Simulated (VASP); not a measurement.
# Driving VASP from ASE on PbO2 (Plattnerite), part 2 of 3

Do ASE scripts that read PbO2 (Plattnerite) from different structure formats give one answer, and do several routes find one equilibrium volume? All runs use PBEsol. Left out of this account: 1 further run (fields: a reference on another mesh). The start is a cell from a database of measured crystal structures.

VASP 6.6.1; PBEsol; plane waves and PAW (Pb_d, O).

So far. Step 2 (A single point (PBEsol, through ASE)): The pressure is 3.55 GPa and the largest force 0.013 eV/Å, so the cell is not at a minimum at these settings. Step 3 (Total energy, forces and stress (PBEsol, through ASE)): The energy lies -0.10 meV an atom from the first script, on another mesh.

## (4) Full relaxation (PBEsol, through ASE)

Properties are meant for the cell that this level of theory prefers, so cell and atoms are relaxed first (ISIF = 3) until forces and stress are small; EDIFFG sets the threshold.

run.py reads:

```python
import numpy as np
from ase.calculators.vasp import Vasp
from ase import Atoms

atoms = Atoms(['Pb', 'Pb', 'O', 'O', 'O', 'O'],
              cell=[[4.9577, 0.0, 0.0], [0.0, 4.9577, 0.0], [0.0, 0.0, 3.3879]],
              scaled_positions=[[0.0, 0.0, 0.0], [0.5, 0.5, 0.5], [0.3072, 0.3072, 0.0], [0.1928, 0.8072, 0.5], [0.6928, 0.6928, 0.0], [0.8072, 0.1928, 0.5]],
              pbc=True)

calc = Vasp(
    xc='pbesol',
    pp='PBE',
    prec='Accurate',
    encut=520,
    ediff=1e-06,
    nelm=100,
    ismear=-1,
    sigma=0.05,
    lreal=False,
    algo='Normal',
    nbands=32,
    lorbit=11,
    lwave=False,
    lcharg=False,
    kpar=4,
    ibrion=2,
    nsw=60,
    isif=3,
    ediffg=-0.01,
    pp_version='64',
    setups={'Pb': '_d', 'O': ''},
    kpts=(6, 6, 9),
    gamma=True,
    txt='vasp.out',
)
atoms.calc = calc

print("energy (eV):", round(atoms.get_potential_energy(), 6))
print("Fermi level (eV):", round(calc.get_fermi_level(), 4))
print("forces (eV/A):")
print(np.round(atoms.get_forces(), 4))
print("stress (GPa, Voigt, tension positive):", np.round(atoms.get_stress() * 160.21766, 3))
print("cell (A, degrees):", np.round(atoms.cell.cellpar(), 4))
print("volume (A^3):", round(atoms.get_volume(), 4))
print("positions:")
print(np.round(atoms.get_scaled_positions(), 5))
```

Potentials, in the order of the species: Pb_d and O (PBE family, release 64).

Started as:

```bash
$ export ASE_VASP_COMMAND="mpirun -np 4 vasp_std"
$ python run.py
```

The log of the run:

```text
energy (eV): -34.055035
Fermi level (eV): 4.0771
forces (eV/A):
[[ 0.    -0.    -0.   ]
 [ 0.    -0.    -0.   ]
 [-0.004 -0.004 -0.   ]
 [ 0.004 -0.004 -0.   ]
 [ 0.004  0.004  0.   ]
 [-0.004  0.004  0.   ]]
stress (GPa, Voigt, tension positive): [-0.086 -0.086 -0.025 -0.    -0.     0.   ]
cell (A, degrees): [ 4.9963  4.9963  3.4163 90.     90.     90.    ]
volume (A^3): 85.2811
positions:
[[0.      0.      0.     ]
 [0.5     0.5     0.5    ]
 [0.30762 0.30762 0.     ]
 [0.19238 0.80762 0.5    ]
 [0.69238 0.69238 0.     ]
 [0.80762 0.19238 0.5    ]]
```

It took 53 s on 4 MPI ranks of Intel Xeon 6975P-C (Granite Rapids), shared host; peak memory 1.1 GiB.

ASE turned this into the INCAR:

```
ENCUT = 520.000000
SIGMA = 0.050000
EDIFF = 1.00e-06
EDIFFG = -1.00e-02
ALGO = Normal
GGA = PS
PREC = Accurate
IBRION = 2
ISIF = 3
ISMEAR = -1
KPAR = 4
LORBIT = 11
NBANDS = 32
NELM = 100
NSW = 60
LCHARG = .FALSE.
LWAVE = .FALSE.
LREAL = .FALSE.
```

The KPOINTS that ASE wrote:

```
KPOINTS created by Atomic Simulation Environment
0
Gamma
6 6 9
0 0 0
```

VASP's own log, vasp.out:

```text
[... set-up lines as in an earlier step ...]
 entering main loop
       N       E                     dE             d eps       ncg     rms          rms(c)
[... 14 cycles as in an earlier step ...]
   1 F= -.34035250E+02 E0= -.34033561E+02  d E =-.340353E+02
 curvature:   0.00 expect dE= 0.000E+00 dE for cont linesearch  0.000E+00
 trial: gam= 0.00000 g(F)=  0.307E-04 g(S)=  0.838E-01 ort = 0.000E+00 (trialstep = 0.100E+01)
 search vector abs. value=  0.839E-01
 bond charge predicted
       N       E                     dE             d eps       ncg     rms          rms(c)
DAV:   1    -0.348308904868E+02   -0.79564E+00   -0.27245E+01  4048   0.829E+01    0.558E+00
DAV:   2    -0.341577692257E+02    0.67312E+00   -0.19658E+00  4144   0.180E+01    0.175E+00
DAV:   3    -0.340453109771E+02    0.11246E+00   -0.28491E-01  4288   0.126E+01    0.426E-01
DAV:   4    -0.340405080974E+02    0.48029E-02   -0.49858E-02  5120   0.341E+00    0.126E-01
DAV:   5    -0.340406798040E+02   -0.17171E-03   -0.59049E-03  4128   0.737E-01    0.600E-02
DAV:   6    -0.340405581870E+02    0.12162E-03   -0.52333E-04  4448   0.529E-01    0.172E-02
DAV:   7    -0.340405453292E+02    0.12858E-04   -0.11213E-04  3824   0.817E-02    0.381E-03
DAV:   8    -0.340405459130E+02   -0.58383E-06   -0.37969E-06  3672   0.156E-02
   2 F= -.34040546E+02 E0= -.34037917E+02  d E =-.529566E-02
[...]
3 F= -.34057012E+02 E0= -.34054615E+02  d E =-.217616E-01
[...]
4 F= -.34057005E+02 E0= -.34054618E+02  d E =-.217546E-01
[...]
5 F= -.34057324E+02 E0= -.34054960E+02  d E =-.319569E-03
 trial-energy change:   -0.000320  1 .order   -0.000321   -0.000457   -0.000185
 step:   1.5177(harm=  1.5177)  dis= 0.00235  next Energy=   -34.057389 (dE=-0.384E-03)
 bond charge predicted
       N       E                     dE             d eps       ncg     rms          rms(c)
DAV:   1    -0.340573877677E+02   -0.63028E-04   -0.48775E-02  3320   0.156E+00    0.715E-02
DAV:   2    -0.340574302799E+02   -0.42512E-04   -0.18156E-03  3976   0.338E-01    0.350E-02
DAV:   3    -0.340573883539E+02    0.41926E-04   -0.88323E-05  4632   0.132E-01    0.129E-02
DAV:   4    -0.340573834541E+02    0.48998E-05   -0.22404E-05  5088   0.524E-02    0.354E-03
DAV:   5    -0.340573832128E+02    0.24133E-06   -0.24708E-06  2856   0.158E-02
   6 F= -.34057383E+02 E0= -.34055035E+02  d E =-.378331E-03
 curvature:  -0.75 expect dE=-0.307E-04 dE for cont linesearch -0.877E-07
 trial: gam= 0.06663 g(F)=  0.608E-05 g(S)=  0.348E-04 ort =-0.765E-05 (trialstep = 0.103E+01)
 search vector abs. value=  0.421E-04
 reached required accuracy - stopping structural energy minimisation
```

Parts of OUTCAR (step 4):

```text
 Found     50 irreducible k-points:

   NELECT =      52.0000    total number of electrons

 E-fermi :   4.0771

 k-point     1 :       0.0000    0.0000    0.0000
  band No.  band energies     occupation
    ...
     23       3.4062      2.00000
     24       3.4062      2.00000
     25       3.4405      1.99999
     26       3.4405      1.99999
     27       4.1292      0.52207
     28       8.1614      0.00000
     29       9.7443      0.00000
     30       9.7443      0.00000
     31      13.4996      0.00000
     32      13.7752      0.00000

 k-point     2 :       0.1667    0.0000    0.0000
  band No.  band energies     occupation
    ...
     23       3.3900      2.00000
     24       3.3995      2.00000
     25       3.4712      1.99999
     26       3.9817      1.74162
     27       4.0805      0.96588
     28       7.9479      0.00000
     29       9.8525      0.00000
     30       9.9014      0.00000
     31      13.5146      0.00000
     32      14.0090      0.00000

  Total        0.0455158      0.0455158      0.0135125     -0.0000000      0.0000000      0.0000000
  in kB        0.8551060      0.8551060      0.2538599     -0.0000000      0.0000000      0.0000000
  external PRESSURE =       0.6546906 kB  Pullay stress =       0.0000000 kB

  energy-cutoff  :      520.00
  volume of cell :       85.28
      direct lattice vectors                 reciprocal lattice vectors
     4.996294435  0.000000000  0.000000000     0.200148333 -0.000000000  0.000000000
     0.000000000  4.996294435  0.000000000    -0.000000000  0.200148333  0.000000000
     0.000000000  0.000000000  3.416306905     0.000000000  0.000000000  0.292713748

 POSITION                                       TOTAL-FORCE (eV/Angst)
 -----------------------------------------------------------------------------------
      0.00000      0.00000      0.00000         0.000000     -0.000000     -0.000000
      2.49815      2.49815      1.70815         0.000000     -0.000000     -0.000000
      1.53698      1.53698      0.00000        -0.003971     -0.003971     -0.000000
      0.96117      4.03513      1.70815         0.003971     -0.003971     -0.000000
      3.45931      3.45931      0.00000         0.003971      0.003971      0.000000
      4.03513      0.96117      1.70815        -0.003971      0.003971      0.000000
 -----------------------------------------------------------------------------------
    total drift:                                0.000000     -0.000000     -0.000000

  FREE ENERGIE OF THE ION-ELECTRON SYSTEM (eV)
  ---------------------------------------------------
  free  energy   TOTEN  =       -34.0573832128 eV

  energy  without entropy=      -34.0526860630  energy(sigma->0) =      -34.05503464

 reached required accuracy - stopping structural energy minimisation

 total charge
# of ion       s       p       d       tot
------------------------------------------
    1        1.037   0.783  10.029  11.849
    2        1.037   0.783  10.029  11.849
    3        1.576   3.368   0.000   4.944
    4        1.576   3.368   0.000   4.944
    5        1.576   3.368   0.000   4.944
    6        1.576   3.368   0.000   4.944
--------------------------------------------------
tot          8.378  15.038  20.058  43.475

[... 8 parts as in an earlier step ...]

[... 5 further parts left out ...]
```

The run keeps the 16 symmetry operations of its start, so it cannot find a distortion of lower symmetry.

Relaxation path:

```csv
step,energy less that of the first step (eV),largest force (eV/Å),pressure (GPa),volume (Å³)
1,0.0000,0.0126,3.55,83.27
2,-0.0053,0.0924,-2.81,87.04
3,-0.0218,0.0462,0.02,85.25
4,-0.0218,0.0452,0.08,85.21
5,-0.0221,0.0152,0.07,85.25
6,-0.0221,0.0056,0.07,85.28
```

```csv
"conventional cell, symmetrised",before,after,change
a (Å),4.958,4.996,+0.8 %
b (Å),4.958,4.996,+0.8 %
c (Å),3.388,3.416,+0.8 %
volume (Å³/atom),13.88,14.21,+2.4 %
```

The relaxed structure:

```cif
data_structure
_symmetry_space_group_name_H-M 'P 1'
_symmetry_Int_Tables_number 1
_cell_length_a 4.9963
_cell_length_b 4.9963
_cell_length_c 3.4163
_cell_angle_alpha 90.000
_cell_angle_beta 90.000
_cell_angle_gamma 90.000
_cell_volume 85.28
loop_
_atom_site_label
_atom_site_type_symbol
_atom_site_fract_x
_atom_site_fract_y
_atom_site_fract_z
_atom_site_occupancy
Pb1 Pb 0.00000 0.00000 0.00000 1
Pb2 Pb 0.50000 0.50000 0.50000 1
O3 O 0.30762 0.30762 0.00000 1
O4 O 0.19238 0.80762 0.50000 1
O5 O 0.69238 0.69238 0.00000 1
O6 O 0.80762 0.19238 0.50000 1
```

Numbers from this step:

```
free energy (TOTEN)             : -34.06 eV
energy at zero smearing         : -34.06 eV
Fermi energy                    : 4.077 eV
pressure                        : 0.06547 GPa
valence top at k                : 0, 0, 0.1111
conduction bottom at k          : 0.1667, 0, 0
least direct gap at k           : 0, 0, 0.1111
SCF cycles over all ionic steps : 44
gap on the k-mesh               : 0.03190 eV
least direct gap on the k-mesh  : 0.03580 eV
```

It ends with a largest force of 0.006 eV/Å and a pressure of 0.07 GPa.

## (5) Energy against volume, from ASE (PBEsol)

An ASE loop scales the volume and fits the energies, which gives the bulk modulus from energies alone.

run.py reads:

```python
import numpy as np
from ase.calculators.vasp import Vasp
from ase.io import read
from ase.eos import EquationOfState
from ase.units import GPa

atoms = read('structure.vasp')

calc = Vasp(
    xc='pbesol',
    pp='PBE',
    prec='Accurate',
    encut=520,
    ediff=1e-06,
    nelm=100,
    ismear=-1,
    sigma=0.05,
    lreal=False,
    algo='Normal',
    nbands=32,
    lorbit=11,
    lwave=False,
    lcharg=False,
    kpar=4,
    isif=2,
    pp_version='64',
    setups={'Pb': '_d', 'O': ''},
    kpts=(6, 6, 9),
    gamma=True,
    txt='vasp.out',
)
atoms.calc = calc

cell, volumes, energies = atoms.get_cell(), [], []
for x in [0.94, 0.96, 0.98, 1.0, 1.02, 1.04, 1.06]:
    atoms.set_cell(cell * x ** (1 / 3), scale_atoms=True)
    volumes.append(atoms.get_volume())
    energies.append(atoms.get_potential_energy())
    print(f"{x:.2f}  V = {volumes[-1]:.4f} A^3  E = {energies[-1]:.6f} eV")
v0, e0, b0 = EquationOfState(volumes, energies, eos="birchmurnaghan").fit()
print(f"V0 = {v0:.4f} A^3  E0 = {e0:.6f} eV  B0 = {b0 / GPa:.2f} GPa")
```

structure.vasp reads:

```
PbO2
1.0
    4.9577000000      0.0000000000      0.0000000000
    0.0000000000      4.9577000000      0.0000000000
    0.0000000000      0.0000000000      3.3879000000
Pb O
2 4
Direct
    0.0000000000      0.0000000000      0.0000000000
    0.5000000000      0.5000000000      0.5000000000
    0.3072000000      0.3072000000      0.0000000000
    0.1928000000      0.8072000000      0.5000000000
    0.6928000000      0.6928000000      0.0000000000
    0.8072000000      0.1928000000      0.5000000000
```

The log of the run:

```text
0.94  V = 78.2743 A^3  E = -33.749588 eV
0.96  V = 79.9397 A^3  E = -33.884885 eV
0.98  V = 81.6051 A^3  E = -33.977836 eV
1.00  V = 83.2705 A^3  E = -34.033561 eV
1.02  V = 84.9359 A^3  E = -34.056779 eV
1.04  V = 86.6013 A^3  E = -34.051403 eV
1.06  V = 88.2667 A^3  E = -34.020580 eV
V0 = 85.4228 A^3  E0 = -34.058002 eV  B0 = 136.06 GPa
```

Elapsed: 1.7 min, on 4 MPI ranks; peak memory 1.1 GiB; 6.7 min of CPU time.

The INCAR that ASE wrote:

```
ENCUT = 520.000000
SIGMA = 0.050000
EDIFF = 1.00e-06
ALGO = Normal
GGA = PS
PREC = Accurate
ISIF = 2
ISMEAR = -1
KPAR = 4
LORBIT = 11
NBANDS = 32
NELM = 100
LCHARG = .FALSE.
LWAVE = .FALSE.
LREAL = .FALSE.
```

The KPOINTS that ASE wrote:

```
KPOINTS created by Atomic Simulation Environment
0
Gamma
6 6 9
0 0 0
```

VASP's own log, vasp.out (the last of its runs):

```text
[banner, memory and clock lines left out]
running    4 mpi-ranks, on    1 nodes
 distrk:  each k-point on    1 cores,    4 groups
 distr:  one band on    1 cores,    1 groups

 POSCAR found type information on POSCAR PbO
 POSCAR found :  2 types and       6 ions
 [... a notice as in an earlier step ...]

 LDA part: xc-table for (Slater+PW92), standard interpolation
 POSCAR, INCAR and KPOINTS ok, starting setup
 FFT: planning ... GRIDC
 FFT: planning ... GRID_SOFT
 FFT: planning ... GRID
 WAVECAR not read
 WARNING: random wavefunctions but no delay for mixing, default for NELMDL
 entering main loop
       N       E                     dE             d eps       ncg     rms          rms(c)
DAV:   1     0.672376929040E+03    0.67238E+03   -0.26207E+04  3208   0.195E+03
DAV:   2     0.490996190852E+02   -0.62328E+03   -0.59801E+03  3552   0.532E+02
DAV:   3    -0.352188447434E+02   -0.84318E+02   -0.82760E+02  4088   0.216E+02
DAV:   4    -0.387803099106E+02   -0.35615E+01   -0.35487E+01  3848   0.478E+01
DAV:   5    -0.389367956001E+02   -0.15649E+00   -0.15644E+00  4576   0.945E+00    0.127E+01
DAV:   6    -0.341151741847E+02    0.48216E+01   -0.20154E+01  5056   0.511E+01    0.455E+00
DAV:   7    -0.340789219795E+02    0.36252E-01   -0.15369E+00  3848   0.968E+00    0.268E+00
DAV:   8    -0.340474332926E+02    0.31489E-01   -0.44340E-01  4984   0.572E+00    0.113E+00
DAV:   9    -0.340219034492E+02    0.25530E-01   -0.98761E-02  5264   0.371E+00    0.125E-01
DAV:  10    -0.340232952992E+02   -0.13918E-02   -0.98502E-03  3712   0.623E-01    0.966E-02
DAV:  11    -0.340232510005E+02    0.44299E-04   -0.30519E-04  4968   0.161E-01    0.386E-02
DAV:  12    -0.340232377140E+02    0.13287E-04   -0.48079E-05  3800   0.529E-02    0.927E-03
DAV:  13    -0.340232377551E+02   -0.41121E-07   -0.18399E-06  2864   0.188E-02
   1 F= -.34023238E+02 E0= -.34020580E+02  d E =-.531469E-02
```

Parts of OUTCAR (step 5):

```text
   ENCUT  =  520.0 eV  38.22 Ry    6.18 a.u.   9.40  9.40  6.42*2*pi/ulx,y,z

   NELECT =      52.0000    total number of electrons

 E-fermi :   3.7040

 k-point     1 :       0.0000    0.0000    0.0000
  band No.  band energies     occupation
    ...
     22       2.8859      2.00000
     23       3.0077      2.00000
     24       3.0077      2.00000
     25       3.1180      1.99998
     26       3.1180      1.99998
     27       3.7783      0.36878
     28       7.5240      0.00000
     29       9.2445      0.00000
     30       9.2445      0.00000
     31      13.0125      0.00000
    ...

  Total       -2.1520397     -2.1520397     -2.9131383      0.0000000      0.0000000      0.0000000
  in kB      -39.0628501    -39.0628501    -52.8779665      0.0000000      0.0000000      0.0000000
  external PRESSURE =     -43.6678889 kB  Pullay stress =       0.0000000 kB

 POSITION                                       TOTAL-FORCE (eV/Angst)
 -----------------------------------------------------------------------------------
      0.00000      0.00000      0.00000        -0.000000      0.000000     -0.000000
      2.52747      2.52747      1.72717        -0.000000      0.000000     -0.000000
      1.55288      1.55288      0.00000         0.077292      0.077292     -0.000000
      0.97459      4.08034      1.72717        -0.077292      0.077292     -0.000000
      3.50206      3.50206      0.00000        -0.077292     -0.077292      0.000000
      4.08034      0.97459      1.72717         0.077292     -0.077292      0.000000
 -----------------------------------------------------------------------------------
    total drift:                                0.000000     -0.000000     -0.000000

  FREE ENERGIE OF THE ION-ELECTRON SYSTEM (eV)
  ---------------------------------------------------
  free  energy   TOTEN  =       -34.0232377551 eV

  energy  without entropy=      -34.0179230637  energy(sigma->0) =      -34.02058041

[... 5 parts as in an earlier step ...]

[... 11 further parts left out ...]
```

This step gave:

| Property | Result |
| --- | --- |
| bulk modulus | 136.1 GPa |
| equilibrium volume of the fit | 14.24 Å³/atom |

The fitted volume lies +0.17 % from the relaxed one.

(Continued in part 3 of 3.)

[Lines on the potential files, build, host, timing and source positions are cut from VASP's logs without a mark.]

[Logs are printed without paths, hosts, clocks, repeated set-up lines and the standing remarks that a program may print on its own settings, such as how far it seeks lower states.]

[Hosts, paths, dates, database ids (printed as entryN), source tags and the programs' standing remarks are cut or masked in the printed files.]

[A measured line is paired with the nearest computed mode of its activity, which favours agreement.]

[In band tables of VASP the shares of atoms and orbitals are scaled to a sum of 1 inside the atoms' spheres.]
